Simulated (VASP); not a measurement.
# YB6 (Pm-3m) in VASP: relaxation of the atoms with PBEsol

Aim: the relaxation of the atoms of YB6 with PBEsol.

Program: VASP 6.6.1. These are calculated values, not measurements. Logs are shortened: lines on timing, memory, paths and dates and some standing lists are left out, and cuts for length are marked.

**1. The cell of the first run**

The structure is cubic, space group Pm-3m (No. 221). Conventional cell: a = 3.949 Å, b = 3.949 Å, c = 3.949 Å, α = 90.00°, β = 90.00°, γ = 90.00°. Y (site symmetry m-3m) has 24 B at 2.90 Å and 6 Y at 3.95 Å within 4.0 Å. B (site symmetry 4mm) has 5 B at 1.56 to 1.69 Å within 2.1 Å.

**2. Relaxation of the atoms, PBEsol (8.80 Å³/atom)**

INCAR reads:

```
PREC     = Accurate       # precision mode
ENCUT    = 450            # plane-wave cutoff, eV
EDIFF    = 1E-7           # SCF threshold, eV
ISMEAR   = 0              # smearing method
SIGMA    = 0.1            # smearing width, eV
LREAL    = False          # projectors in reciprocal space
LASPH    = True           # aspherical terms in the spheres
NELM     = 120            # most SCF steps
ALGO     = Normal         # electronic algorithm
ISIF     = 2              # what is computed and relaxed
LWAVE    = False          # write WAVECAR
LCHARG   = False          # write CHGCAR
GGA      = PS             # functional
IBRION   = 2              # ionic algorithm
NSW      = 50             # ionic steps
EDIFFG   = -0.01          # ionic threshold
GGA_COMPAT= False        
NELMIN   = 4
```

KPOINTS reads:

```
Automatic mesh
0
Gamma
  12 12 12
```

POSCAR reads:

```
YB6
1.0
    3.9493572559      0.0000000000      0.0000000000
    0.0000000000      3.9493572559      0.0000000000
    0.0000000000      0.0000000000      3.9493572559
Y B
1 6
Direct
    0.0000000000      0.0000000000      0.0000000000
    0.1980980239      0.5000000000      0.5000000000
    0.5000000000      0.1980980239      0.5000000000
    0.8019019761      0.5000000000      0.5000000000
    0.5000000000      0.8019019761      0.5000000000
    0.5000000000      0.5000000000      0.1980980239
    0.5000000000      0.5000000000      0.8019019761
```

Potentials or basis: VASP PAW PBE potentials, release 64 (Y_sv, B).

Launch:

```
$ cat potpaw_PBE.64/Y_sv/POTCAR potpaw_PBE.64/B/POTCAR > POTCAR
$ mpirun -np 1 vasp_std > vasp.out
```

OUTCAR:

```text
PREC = Accurate
   ENCUT = 450
   EDIFF = 1E-7
   ISMEAR = 0
   LREAL = False
   LASPH = True
   NELM = 120
   ISIF = 2
   GGA = PS
   IBRION = 2
   NSW = 50
   EDIFFG = -0.01
   NELMIN = 4

 ion  position               nearest neighbor table
   1  0.000  0.000  0.000-   2 2.90   3 2.90   4 2.90   5 2.90   6 2.90   7 2.90   2 2.90   3 2.90
                             4 2.90   5 2.90   2 2.90   4 2.90   6 2.90   7 2.90   2 2.90   4 2.90
   2  0.198  0.500  0.500-   4 1.56   3 1.69   5 1.69   6 1.69   7 1.69   1 2.90   1 2.90   1 2.90
                             1 2.90
   3  0.500  0.198  0.500-   5 1.56   4 1.69   2 1.69   6 1.69   7 1.69   1 2.90   1 2.90   1 2.90
                             1 2.90
   4  0.802  0.500  0.500-   2 1.56   3 1.69   5 1.69   6 1.69   7 1.69   1 2.90   1 2.90   1 2.90
                             1 2.90
   5  0.500  0.802  0.500-   3 1.56   2 1.69   4 1.69   6 1.69   7 1.69   1 2.90   1 2.90   1 2.90
                             1 2.90
   6  0.500  0.500  0.198-   7 1.56   3 1.69   4 1.69   5 1.69   2 1.69   1 2.90   1 2.90   1 2.90
                             1 2.90
   7  0.500  0.500  0.802-   6 1.56   3 1.69   4 1.69   5 1.69   2 1.69   1 2.90   1 2.90   1 2.90
                             1 2.90

  LATTYP: Found a simple cubic cell.
 ALAT       =     3.9493572559

  Lattice vectors:

 A1 = (   3.9493572559,   0.0000000000,   0.0000000000)
 A2 = (   0.0000000000,   3.9493572559,   0.0000000000)
 A3 = (   0.0000000000,   0.0000000000,   3.9493572559)

Analysis of symmetry for initial positions (statically):
=====================================================================
 Subroutine PRICEL returns:
 Original cell was already a primitive cell.

 Routine SETGRP: Setting up the symmetry group for a
 simple cubic supercell.

 Subroutine GETGRP returns: Found 48 space group operations
 (whereof 48 operations were pure point group operations)
 out of a pool of 48 trial point group operations.

The static configuration has the point symmetry O_h .

Analysis of symmetry for dynamics (positions and initial velocities):
=====================================================================
 Subroutine PRICEL returns:
 Original cell was already a primitive cell.

 Routine SETGRP: Setting up the symmetry group for a
 simple cubic supercell.

 Subroutine GETGRP returns: Found 48 space group operations
 (whereof 48 operations were pure point group operations)
 out of a pool of 48 trial point group operations.

The dynamic configuration has the point symmetry O_h .

 Subroutine INISYM returns: Found 48 space group operations
 (whereof 48 operations are pure point group operations),
 and found     1 'primitive' translations

----------------------------------------------------------------------------------------

                                     Primitive cell

  volume of cell :      61.5998

  direct lattice vectors                    reciprocal lattice vectors
     3.949357256  0.000000000  0.000000000     0.253205759  0.000000000  0.000000000
     0.000000000  3.949357256  0.000000000     0.000000000  0.253205759  0.000000000
     0.000000000  0.000000000  3.949357256     0.000000000  0.000000000  0.253205759

  length of vectors
     3.949357256  3.949357256  3.949357256     0.253205759  0.253205759  0.253205759

  position of ions in fractional coordinates (direct lattice)
     0.000000000  0.000000000  0.000000000
     0.198098024  0.500000000  0.500000000
     0.500000000  0.198098024  0.500000000
     0.801901976  0.500000000  0.500000000
     0.500000000  0.801901976  0.500000000
     0.500000000  0.500000000  0.198098024
     0.500000000  0.500000000  0.801901976

  ion indices of the primitive-cell ions
   primitive index   ion index
                 1           1
                 2           2
                 3           3
                 4           4
                 5           5
                 6           6
                 7           7

----------------------------------------------------------------------------------------

 KPOINTS: Automatic mesh

Automatic generation of k-mesh.
 Grid dimensions read from file:
 generate k-points for:   12   12   12

 Generating k-lattice:

  Cartesian coordinates                     Fractional coordinates (reciprocal lattice)
     0.021100480  0.000000000  0.000000000     0.083333333  0.000000000  0.000000000
     0.000000000  0.021100480  0.000000000     0.000000000  0.083333333  0.000000000
     0.000000000  0.000000000  0.021100480     0.000000000  0.000000000  0.083333333

  Length of vectors
     0.021100480  0.021100480  0.021100480

  Shift w.r.t. Gamma in fractional coordinates (k-lattice)
     0.000000000  0.000000000  0.000000000

 Subroutine IBZKPT returns following result:
 ===========================================

 Found     84 irreducible k-points:

 Following reciprocal coordinates:
            Coordinates               Weight
  0.000000  0.000000  0.000000      1.000000
  0.083333  0.000000  0.000000      6.000000
  0.166667  0.000000  0.000000      6.000000
  0.250000  0.000000  0.000000      6.000000
  0.333333  0.000000  0.000000      6.000000
  0.416667  0.000000  0.000000      6.000000
[... 16 lines left out ...]
  0.333333  0.333333  0.000000     12.000000
  0.416667  0.333333  0.000000     24.000000
 [... further k-points ...]
   k-points           NKPTS =     84   k-points in BZ     NKDIM =     84   number of bands    NBANDS=     18
   number of dos      NEDOS =    301   number of ions     NIONS =      7
   total plane-waves  NPLWV =  21952
   dimension x,y,z NGX =    28 NGY =   28 NGZ =   28
   dimension x,y,z NGXF=    56 NGYF=   56 NGZF=   56
   ions per type =               1   6
   NGX,Y,Z   is equivalent  to a cutoff of  11.79, 11.79, 11.79 a.u.
   NGXF,Y,Z  is equivalent  to a cutoff of  23.57, 23.57, 23.57 a.u.
 SYSTEM =  unknown system
   PREC   = accura    normal or accurate (medium, high low for compatibility)
   ISTART =      0    job   : 0-new  1-cont  2-samecut
   ICHARG =      2    charge: 1-file 2-atom 10-const
   ISPIN  =      1    spin polarized calculation?
   LNONCOLLINEAR =      F non collinear calculations
   LSORBIT =      F    spin-orbit coupling
   LASPH  =      T    aspherical Exc in radial PAW
   ENCUT  =  450.0 eV  33.07 Ry    5.75 a.u.   6.83  6.83  6.83*2*pi/ulx,y,z
   NELM   =    120;   NELMIN=  4; NELMDL= -5     # of ELM steps
   EDIFF  = 0.1E-06   stopping-criterion for ELM
   LREAL  =      F    real-space projection
   EDIFFG = -.1E-01   stopping-criterion for IOM
   NSW    =     50    number of steps for IOM
   IBRION =      2    ionic relax: 0-MD 1-quasi-New 2-CG
   NFREE  =      1    steps in history (QN), initial steepest desc. (CG)
   ISIF   =      2    stress and relaxation
   ISYM   =      2    0-nonsym 1-usesym 2-fastsym
   POTIM  = 0.5000    time-step for ionic-motion
   TEBEG  =    0.0;   TEEND  =   0.0 temperature during run
   PSTRESS=    0.0 pullay stress
   NELECT =      29.0000    total number of electrons
   NUPDOWN=      -1.0000    fix difference up-down
   EMIN   =  10.00;   EMAX   =-10.00  energy-range for DOS
   EFERMI =   0.00;   METHOD = LEGACY
   ISMEAR =     0;   SIGMA  =   0.10  broadening in eV -4-tet -1-fermi 0-gaus
   EFERMI_NEDOS =   21; number of points for ismear=-14 and -15
   IALGO  =     38    algorithm
   IMIX   =      4    mixing-type and parameters
     AMIX     =   0.40;   BMIX     =  1.00
     AMIX_MAG =   1.60;   BMIX_MAG =  1.00
  volume/ion in A,a.u.               =       8.80        59.39
  Fermi-wavevector in a.u.,A,eV,Ry     =   1.273545  2.406652 22.067530  1.621918
  Thomas-Fermi vector in A             =   2.406363
   LORBIT       =      0    0 simple, 1 ext, 2 COOP (PROOUT), +10 PAW based schemes
   GGA     = PS    functional components
   LHFCALC =     F    Hartree Fock is set to
   AEXX    =    0.0000 exact exchange contribution
   IVDW    =     0    specifies the selected vdW correction
   LEPSILON=     F    determine dielectric tensor
   LRPA    =     F    only Hartree local field effects (RPA)
 conjugate gradient relaxation of ions
 non-spin polarized calculation
 Gauss-broadening in eV      SIGMA  =   0.10
  energy-cutoff  :      450.00
  volume of cell :       61.60
 maximum number of plane-waves:      1357
 NGX is ok and might be reduce to    28
   NGX = 13   NGY = 13   NGZ = 13

--------------------------------------- Ionic step        1  -------------------------------------------

 number of electron      29.0000002 magnetization

 Free energy of the ion-electron system (eV)
  ---------------------------------------------------
  ext. energy  EPLUGINS =         0.00000000
  ---------------------------------------------------
  free energy    TOTEN  =       -51.48790758 eV

  energy without entropy =      -51.48410458  energy(sigma->0) =      -51.48600608

------------------------ aborting loop because EDIFF is reached ----------------------------------------

  FORCE on cell =-STRESS in cart. coord.  units (eV):
  Direction    XX          YY          ZZ          XY          YZ          ZX
  --------------------------------------------------------------------------------------
  -------------------------------------------------------------------------------------
  Total        7.7858962      7.7858962      7.7858962      0.0000000     -0.0000000      0.0000000
  in kB      202.5069466    202.5069466    202.5069466      0.0000000     -0.0000000      0.0000000
  external PRESSURE =     202.5069466 kB  Pullay stress =       0.0000000 kB
[... 67 lines left out ...]
  energy  without entropy=      -51.4724324194  energy(sigma->0) =      -51.47445781

--------------------------------------- Ionic step        3  -------------------------------------------

 number of electron      29.0000002 magnetization

 Free energy of the ion-electron system (eV)
  ---------------------------------------------------
  ext. energy  EPLUGINS =         0.00000000
  ---------------------------------------------------
  free energy    TOTEN  =       -51.48885289 eV

  energy without entropy =      -51.48498597  energy(sigma->0) =      -51.48691943

 E-fermi :   7.3130     XC(G=0): -11.7526

 val. band max:        7.2994823774   @ k =   0.1667   0.1667   0.0000
 cond. band min:       7.3303416718   @ k =   0.2500   0.2500   0.0000
 fundamental gap:      0.0308592944
 Fermi energy:         7.3130249423

 k-point     1 :       0.0000    0.0000    0.0000
  band No.  band energies     occupation
      1     -36.4576      2.00000
      2     -16.4497      2.00000
      3     -16.4497      2.00000
      4     -16.4497      2.00000
      5      -9.5087      2.00000
      6      -1.8945      2.00000
[... 10 lines left out ...]
     17       8.3393      0.00000
     18       8.4533      0.00000
[... 466 lines left out ...]
      2     -16.5931      2.00000
      3     -16.5550      2.00000
      4     -16.4137      2.00000
      5      -8.8636      2.00000
      6      -3.6501      2.00000
[... 10 lines left out ...]
     17       9.9688      0.00000
     18      10.6502      0.00000

 [... further k-points ...]

------------------------ aborting loop because EDIFF is reached ----------------------------------------

  FORCE on cell =-STRESS in cart. coord.  units (eV):
  Direction    XX          YY          ZZ          XY          YZ          ZX
  --------------------------------------------------------------------------------------
  -------------------------------------------------------------------------------------
  Total        7.7436909      7.7436909      7.7436909      0.0000000     -0.0000000      0.0000000
  in kB      201.4092115    201.4092115    201.4092115      0.0000000     -0.0000000      0.0000000
  external PRESSURE =     201.4092115 kB  Pullay stress =       0.0000000 kB
[... 22 lines left out ...]
  FREE ENERGIE OF THE ION-ELECTRON SYSTEM (eV)
  ---------------------------------------------------
  free  energy   TOTEN  =       -51.4888528944 eV

  energy  without entropy=      -51.4849859695  energy(sigma->0) =      -51.48691943

 reached required accuracy - stopping structural energy minimisation
```

Wall time 4.6 min (1 thread of Intel Xeon 8259CL, shared host); peak memory 0.23 GiB.

What came out:

| Item | Value |
| --- | --- |
| Free energy | -51.4889 eV |
| Energy gained by relaxing | 0.1 meV/atom |
| Ionic steps | 3 |
| Pressure after relaxing | 20.1 GPa |
| Band gap on the k mesh | zero (an odd number of electrons rules out a gap without spin polarisation) |

Step by step:
```tsv
step	energy change (eV)	largest force (eV/Å)	pressure (GPa)
1	0.0000	0.1735	20.25
2	0.0114	0.6303	19.81
3	-0.0009	0.0000	20.14
```

Final structure:
```cif
data_structure
_symmetry_space_group_name_H-M 'P 1'
_symmetry_Int_Tables_number 1
_cell_length_a 3.9494
_cell_length_b 3.9494
_cell_length_c 3.9494
_cell_angle_alpha 90.000
_cell_angle_beta 90.000
_cell_angle_gamma 90.000
_cell_volume 61.60
loop_
_atom_site_label
_atom_site_type_symbol
_atom_site_fract_x
_atom_site_fract_y
_atom_site_fract_z
_atom_site_occupancy
Y1 Y 0.00000 0.00000 0.00000 1
B1 B 0.19764 0.50000 0.50000 1
B2 B 0.50000 0.19764 0.50000 1
B3 B 0.80236 0.50000 0.50000 1
B4 B 0.50000 0.80236 0.50000 1
B5 B 0.50000 0.50000 0.19764 1
B6 B 0.50000 0.50000 0.80236 1
```

Levels at points of the mesh, in eV from the Fermi level:
```csv
k point,band 10,band 11,band 12,band 13,band 14,band 15,band 16,band 17,band 18
"(0.00, 0.00, 0.00)",-7.39,-7.39,-2.13,-2.13,-2.13,1.03,1.03,1.03,1.14
"(0.50, 0.00, 0.00)",-6.69,-4.19,-4.19,-3.57,-3.01,-1.38,1.37,1.37,1.66
"(0.50, 0.50, 0.00)",-7.02,-5.04,-5.04,-3.17,-3.17,1.64,1.64,2.10,2.58
"(0.50, 0.50, 0.50)",-6.32,-6.32,-2.66,-2.66,-2.66,3.08,3.23,3.23,3.69
```

Caveat: the PAW data sets were made with another functional, which shifts forces and pressure a little; an odd number of electrons without spin polarisation forces a metal; a magnetic or distorted state may lie lower.

The gap in the log of VASP goes by the Fermi energy; the results here count the filled bands.